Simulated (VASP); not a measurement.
# LaSi2Os2 (I4/mmm) in VASP: single point with r2SCAN

Aim: the single point of LaSi2Os2 with r2SCAN.

Program: VASP 6.6.1. These are calculated values, not measurements. Logs are shortened: lines on timing, memory, paths and dates and some standing lists are left out, and cuts for length are marked.

## Step 1: The cell of the first run

Symmetry: I4/mmm, No. 139, tetragonal system. Conventional cell: a = 4.184 Å, b = 4.184 Å, c = 10.024 Å, α = 90.00°, β = 90.00°, γ = 90.00°. Os (site symmetry -4m2) has 4 Si at 2.44 Å and 4 Os at 2.96 Å and 4 La at 3.26 Å within 3.3 Å. Si (site symmetry 4mm) has 4 Os at 2.44 Å and 1 Si at 2.51 Å and 4 La at 3.21 Å within 3.3 Å. La (site symmetry 4/mmm) has 10 Si at 3.21 to 3.76 Å and 8 Os at 3.26 Å and 4 La at 4.18 Å within 4.2 Å.

## Step 2: Single point, r2SCAN

Contents of POSCAR:

```
LaSi2Os2
1.0
    0.0000000000      4.1841590000      0.0000000000
    4.1841590000      0.0000000000      0.0000000000
    2.0920790000      2.0920790000     -5.0120730000
Os Si La
2 2 1
Direct
    0.7500000000      0.2500000000      0.5000000000
    0.2500000000      0.7500000000      0.5000000000
    0.3750000000      0.3750000000      0.2500000000
    0.6250000000      0.6250000000      0.7500000000
    0.0000000000      0.0000000000      0.0000000000
```

Contents of INCAR.step1:

```
  PREC = Accurate
  ENCUT = 620
  ISMEAR = 0
  SIGMA = 0.0408
  LREAL = F
  LASPH = T
  NELM = 200
  NBANDS = 34
  GGA = PE
  ALGO = Normal
  EDIFF = 1E-5
  LWAVE = T
  LCHARG = F
  GGA_COMPAT = F
  LMAXMIX = 6
```

Contents of INCAR.step2:

```
  PREC = Accurate
  ENCUT = 620
  EDIFF = 1E-6
  ISMEAR = 0
  SIGMA = 0.0408
  LREAL = F
  LASPH = T
  NELM = 200
  ALGO = Normal
  ISIF = 2
  LWAVE = F
  LCHARG = T
  METAGGA = R2SCAN
  LMIXTAU = T
  LELF = T
  LVHAR = T
  NBANDS = 34
  ISTART = 1
  GGA_COMPAT = F
  LMAXMIX = 6
```

Contents of KPOINTS:

```
Automatic mesh
0
Gamma
  5 5 5
```

Potentials or basis: VASP PAW PBE potentials, release 64 (Os_sv_GW, Si, La).

Launch:

```sh
> cat potpaw_PBE.64/Os_sv_GW/POTCAR potpaw_PBE.64/Si/POTCAR potpaw_PBE.64/La/POTCAR > POTCAR
> cp INCAR.step1 INCAR
> mpirun -np 1 vasp_std > vasp.out
> cp INCAR.step2 INCAR
> mpirun -np 1 vasp_std > vasp.out
```

OUTCAR:

```text
PREC = Accurate
   ENCUT = 620
   EDIFF = 1E-6
   ISMEAR = 0
   LREAL = F
   LASPH = T
   NELM = 200
   ISIF = 2
   METAGGA = R2SCAN
   ISTART = 1

 ion  position               nearest neighbor table
   1  0.750  0.250  0.500-   3 2.44   4 2.44   3 2.44   4 2.44   2 2.96   2 2.96   2 2.96   2 2.96
                             5 3.26   5 3.26   5 3.26   5 3.26
   2  0.250  0.750  0.500-   3 2.44   4 2.44   3 2.44   4 2.44   1 2.96   1 2.96   1 2.96   1 2.96
                             5 3.26   5 3.26   5 3.26   5 3.26
   3  0.375  0.375  0.250-   1 2.44   2 2.44   2 2.44   1 2.44   4 2.51   5 3.21   5 3.21   5 3.21
                             5 3.21
   4  0.625  0.625  0.750-   1 2.44   2 2.44   2 2.44   1 2.44   3 2.51   5 3.21   5 3.21   5 3.21
                             5 3.21
   5  0.000  0.000  0.000-   3 3.21   4 3.21   4 3.21   4 3.21   3 3.21   3 3.21   4 3.21   3 3.21
                             2 3.26   1 3.26   2 3.26   1 3.26   1 3.26   2 3.26   2 3.26   1 3.26

  LATTYP: Found a body centered tetragonal cell.
 ALAT       =     4.1841590000
 C/A-ratio  =     2.3957373513

  Lattice vectors:

 A1 = (  -2.0920790000,   2.0920800000,   5.0120730000)
 A2 = (   2.0920800000,  -2.0920790000,   5.0120730000)
 A3 = (   2.0920790000,   2.0920790000,  -5.0120730000)

Analysis of symmetry for initial positions (statically):
=====================================================================
 Subroutine PRICEL returns:
 Original cell was already a primitive cell.

 Routine SETGRP: Setting up the symmetry group for a
 body centered tetragonal supercell.

 Subroutine GETGRP returns: Found 16 space group operations
 (whereof 16 operations were pure point group operations)
 out of a pool of 16 trial point group operations.

The static configuration has the point symmetry D_4h.

Analysis of symmetry for dynamics (positions and initial velocities):
=====================================================================
 Subroutine PRICEL returns:
 Original cell was already a primitive cell.

 Routine SETGRP: Setting up the symmetry group for a
 body centered tetragonal supercell.

 Subroutine GETGRP returns: Found 16 space group operations
 (whereof 16 operations were pure point group operations)
 out of a pool of 16 trial point group operations.

The dynamic configuration has the point symmetry D_4h.

 Subroutine INISYM returns: Found 16 space group operations
 (whereof 16 operations are pure point group operations),
 and found     1 'primitive' translations

----------------------------------------------------------------------------------------

                                     Primitive cell

  volume of cell :      87.7473

  direct lattice vectors                    reciprocal lattice vectors
     0.000000000  4.184159000  0.000000000     0.000000000  0.238996654  0.099759098
     4.184159000  0.000000000  0.000000000     0.238996654  0.000000000  0.099759098
     2.092079000  2.092079000 -5.012073000     0.000000000  0.000000000 -0.199518243

  length of vectors
     4.184159000  4.184159000  5.820177389     0.258981231  0.258981231  0.199518243

  position of ions in fractional coordinates (direct lattice)
     0.750000000  0.250000000  0.500000000
     0.250000000  0.750000000  0.500000000
     0.375000000  0.375000000  0.250000000
     0.625000000  0.625000000  0.750000000
     0.000000000  0.000000000  0.000000000

  ion indices of the primitive-cell ions
   primitive index   ion index
                 1           1
                 2           2
                 3           3
                 4           4
                 5           5

----------------------------------------------------------------------------------------

 KPOINTS: Automatic mesh

Automatic generation of k-mesh.
 Grid dimensions read from file:
 generate k-points for:    5    5    5

 Generating k-lattice:

  Cartesian coordinates                     Fractional coordinates (reciprocal lattice)
     0.000000000  0.047799331  0.019951820     0.200000000  0.000000000 -0.000000000
     0.047799331  0.000000000  0.019951820     0.000000000  0.200000000 -0.000000000
     0.000000000  0.000000000 -0.039903649     0.000000000  0.000000000  0.200000000

  Length of vectors
     0.051796246  0.051796246  0.039903649

  Shift w.r.t. Gamma in fractional coordinates (k-lattice)
     0.000000000  0.000000000  0.000000000

 Subroutine IBZKPT returns following result:
 ===========================================

 Found     18 irreducible k-points:

 Following reciprocal coordinates:
            Coordinates               Weight
  0.000000  0.000000  0.000000      1.000000
  0.200000  0.000000  0.000000      8.000000
  0.400000  0.000000  0.000000      8.000000
  0.200000  0.200000  0.000000      8.000000
  0.400000  0.200000  0.000000     16.000000
 -0.400000  0.200000  0.000000     16.000000
[... 10 lines left out ...]
  0.000000  0.000000  0.400000      2.000000
 -0.200000  0.000000  0.400000      4.000000
   k-points           NKPTS =     18   k-points in BZ     NKDIM =     18   number of bands    NBANDS=     34
   number of dos      NEDOS =    301   number of ions     NIONS =      5
   total plane-waves  NPLWV =  62208
   dimension x,y,z NGX =    36 NGY =   36 NGZ =   48
   dimension x,y,z NGXF=    72 NGYF=   72 NGZF=   96
   ions per type =               2   2   1
   NGX,Y,Z   is equivalent  to a cutoff of  14.30, 14.30, 13.71 a.u.
   NGXF,Y,Z  is equivalent  to a cutoff of  28.61, 28.61, 27.42 a.u.
 SYSTEM =  unknown system
   PREC   = accura    normal or accurate (medium, high low for compatibility)
   ISTART =      1    job   : 0-new  1-cont  2-samecut
   ICHARG =      0    charge: 1-file 2-atom 10-const
   ISPIN  =      1    spin polarized calculation?
   LNONCOLLINEAR =      F non collinear calculations
   LSORBIT =      F    spin-orbit coupling
   LASPH  =      T    aspherical Exc in radial PAW
   ENCUT  =  620.0 eV  45.57 Ry    6.75 a.u.   8.49  8.49 11.82*2*pi/ulx,y,z
   NELM   =    200;   NELMIN=  2; NELMDL=  0     # of ELM steps
   EDIFF  = 0.1E-05   stopping-criterion for ELM
   LREAL  =      F    real-space projection
   EDIFFG = 0.1E-04   stopping-criterion for IOM
   NSW    =      0    number of steps for IOM
   IBRION =     -1    ionic relax: 0-MD 1-quasi-New 2-CG
   NFREE  =      0    steps in history (QN), initial steepest desc. (CG)
   ISIF   =      2    stress and relaxation
   ISYM   =      2    0-nonsym 1-usesym 2-fastsym
   POTIM  = 0.5000    time-step for ionic-motion
   TEBEG  =    0.0;   TEEND  =   0.0 temperature during run
   PSTRESS=    0.0 pullay stress
   NELECT =      51.0000    total number of electrons
   NUPDOWN=      -1.0000    fix difference up-down
   EMIN   =  10.00;   EMAX   =-10.00  energy-range for DOS
   EFERMI =   0.00;   METHOD = LEGACY
   ISMEAR =     0;   SIGMA  =   0.04  broadening in eV -4-tet -1-fermi 0-gaus
   EFERMI_NEDOS =   21; number of points for ismear=-14 and -15
   IALGO  =     38    algorithm
   IMIX   =      4    mixing-type and parameters
     AMIX     =   0.40;   BMIX     =  1.00
     AMIX_MAG =   1.60;   BMIX_MAG =  1.00
  volume/ion in A,a.u.               =      17.55       118.43
  Fermi-wavevector in a.u.,A,eV,Ry     =   1.366219  2.581779 25.396012  1.866554
  Thomas-Fermi vector in A             =   2.492379
   LORBIT       =      0    0 simple, 1 ext, 2 COOP (PROOUT), +10 PAW based schemes
   METAGGA = R2SCAN    functional components
   LHFCALC =     F    Hartree Fock is set to
   AEXX    =    0.0000 exact exchange contribution
   IVDW    =     0    specifies the selected vdW correction
   LEPSILON=     F    determine dielectric tensor
   LRPA    =     F    only Hartree local field effects (RPA)
 non-spin polarized calculation
 Gauss-broadening in eV      SIGMA  =   0.04
  energy-cutoff  :      620.00
  volume of cell :       87.75
 maximum number of plane-waves:      3100
 NGX is ok and might be reduce to    36
   NGX = 17   NGY = 17   NGZ = 23

 number of electron      51.0000000 magnetization

 Free energy of the ion-electron system (eV)
  ---------------------------------------------------
  ext. energy  EPLUGINS =         0.00000000
  ---------------------------------------------------
  free energy    TOTEN  =      -159.10387251 eV

  energy without entropy =     -159.10301424  energy(sigma->0) =     -159.10344338

 E-fermi :  10.4013     XC(G=0): -12.7912

 val. band max:       10.3776470433   @ k =   0.0000   0.0000   0.2000
 cond. band min:      10.4493196800   @ k =  -0.2000   0.0000   0.4000
 fundamental gap:      0.0716726367
 Fermi energy:        10.4013058222

 k-point     1 :       0.0000    0.0000    0.0000
  band No.  band energies     occupation
      1     -77.0170      2.00000
      2     -76.9941      2.00000
      3     -35.9752      2.00000
      4     -35.9752      2.00000
      5     -35.7899      2.00000
      6     -35.7408      2.00000
[... 26 lines left out ...]
     33      13.9129      0.00000
     34      13.9200      0.00000

 k-point     2 :       0.2000    0.0000    0.0000
  band No.  band energies     occupation
      1     -77.0148      2.00000
      2     -76.9963      2.00000
      3     -35.9550      2.00000
      4     -35.9531      2.00000
      5     -35.7844      2.00000
      6     -35.7654      2.00000
[... 26 lines left out ...]
     33      13.8118      0.00000
     34      13.9142      0.00000

 k-point     3 :       0.4000    0.0000    0.0000
  band No.  band energies     occupation
      1     -77.0090      2.00000
      2     -77.0020      2.00000
      3     -35.8997      2.00000
      4     -35.8950      2.00000
      5     -35.8274      2.00000
      6     -35.8225      2.00000
[... 26 lines left out ...]
     33      13.8555      0.00000
     34      13.9046      0.00000

 k-point     4 :       0.2000    0.2000    0.0000
  band No.  band energies     occupation
      1     -77.0130      2.00000
      2     -76.9981      2.00000
      3     -35.9866      2.00000
      4     -35.8871      2.00000
      5     -35.8342      2.00000
      6     -35.7802      2.00000
[... 26 lines left out ...]
     33      13.7952      0.00000
     34      13.8750      0.00000

 k-point     5 :       0.4000    0.2000    0.0000
  band No.  band energies     occupation
      1     -77.0083      2.00000
      2     -77.0026      2.00000
      3     -35.9719      2.00000
      4     -35.9139      2.00000
      5     -35.8099      2.00000
      6     -35.7686      2.00000
[... 399 lines left out ...]
 k-point    16 :      -0.2000   -0.2000    0.2000
  band No.  band energies     occupation
      1     -77.0130      2.00000
      2     -76.9980      2.00000
      3     -35.9866      2.00000
      4     -35.8871      2.00000
      5     -35.8342      2.00000
      6     -35.7805      2.00000
[... 26 lines left out ...]
     33      13.6623      0.00000
     34      13.7897      0.00000

 k-point    17 :       0.0000    0.0000    0.4000
  band No.  band energies     occupation
      1     -77.0170      2.00000
      2     -76.9942      2.00000
      3     -35.9753      2.00000
      4     -35.9753      2.00000
      5     -35.7907      2.00000
      6     -35.7407      2.00000
[... 26 lines left out ...]
     33      13.7585      0.00000
     34      13.7693      0.00000

 k-point    18 :      -0.2000    0.0000    0.4000
  band No.  band energies     occupation
      1     -77.0148      2.00000
      2     -76.9963      2.00000
      3     -35.9550      2.00000
      4     -35.9532      2.00000
      5     -35.7852      2.00000
      6     -35.7653      2.00000
[... 26 lines left out ...]
     33      13.7022      0.00000
     34      13.7389      0.00000

------------------------ aborting loop because EDIFF is reached ----------------------------------------

  FORCE on cell =-STRESS in cart. coord.  units (eV):
  Direction    XX          YY          ZZ          XY          YZ          ZX
  --------------------------------------------------------------------------------------
  -------------------------------------------------------------------------------------
  Total       -0.1467518     -0.1467518     -1.3138730     -0.0000000     -0.0000001     -0.0000001
  in kB       -2.6795409     -2.6795409    -23.9899986     -0.0000000     -0.0000024     -0.0000024
  external PRESSURE =      -9.7830268 kB  Pullay stress =       0.0000000 kB

 VOLUME and BASIS-vectors are now :
 -----------------------------------------------------------------------------
  energy-cutoff  :      620.00
  volume of cell :       87.75
      direct lattice vectors                 reciprocal lattice vectors
     0.000000000  4.184159000  0.000000000     0.000000000  0.238996654  0.099759098
     4.184159000  0.000000000  0.000000000     0.238996654  0.000000000  0.099759098
     2.092079000  2.092079000 -5.012073000     0.000000000  0.000000000 -0.199518243

 POSITION                                       TOTAL-FORCE (eV/Angst)
 -----------------------------------------------------------------------------------
      2.09208      4.18416     -2.50604         0.000000      0.000000      0.000000
      4.18416      2.09208     -2.50604        -0.000000     -0.000000      0.000000
      2.09208      2.09208     -1.25302        -0.000000     -0.000000     -1.664587
      4.18416      4.18416     -3.75905         0.000000      0.000000      1.664587
      0.00000      0.00000      0.00000         0.000000      0.000000      0.000000
 -----------------------------------------------------------------------------------
    total drift:                                0.000000      0.000000      0.000000

  FREE ENERGIE OF THE ION-ELECTRON SYSTEM (eV)
  ---------------------------------------------------
  free  energy   TOTEN  =      -159.1038725129 eV

  energy  without entropy=     -159.1030142413  energy(sigma->0) =     -159.10344338
```

Run time: 2.3 min. Hardware: 1 thread of Intel Xeon 6975P-C (Granite Rapids), shared host; peak memory 0.31 GiB.

What came out:

| Quantity | Value |
| --- | --- |
| Free energy | -159.1039 eV |
| Pressure | -1.0 GPa |
| Largest force | 1.665 eV/Å |
| Band gap on the k mesh | zero (an odd number of electrons rules out a gap without spin polarisation) |

Forces in eV/Å, atoms in the order of the input:
```
Os   0.000  0.000  0.000
Os   0.000  0.000  0.000
Si   0.000  0.000 -1.665
Si   0.000  0.000  1.665
La   0.000  0.000  0.000
```

Stress tensor (GPa, compression positive):
```
-0.27  0.00  0.00
 0.00 -0.27  0.00
 0.00  0.00 -2.40
```

Caveat: the PAW data sets were made with another functional, which shifts forces and pressure a little; spin-orbit coupling is left out, which moves the levels of the heavy elements.

The gap in the log of VASP goes by the Fermi energy; the results here count the filled bands.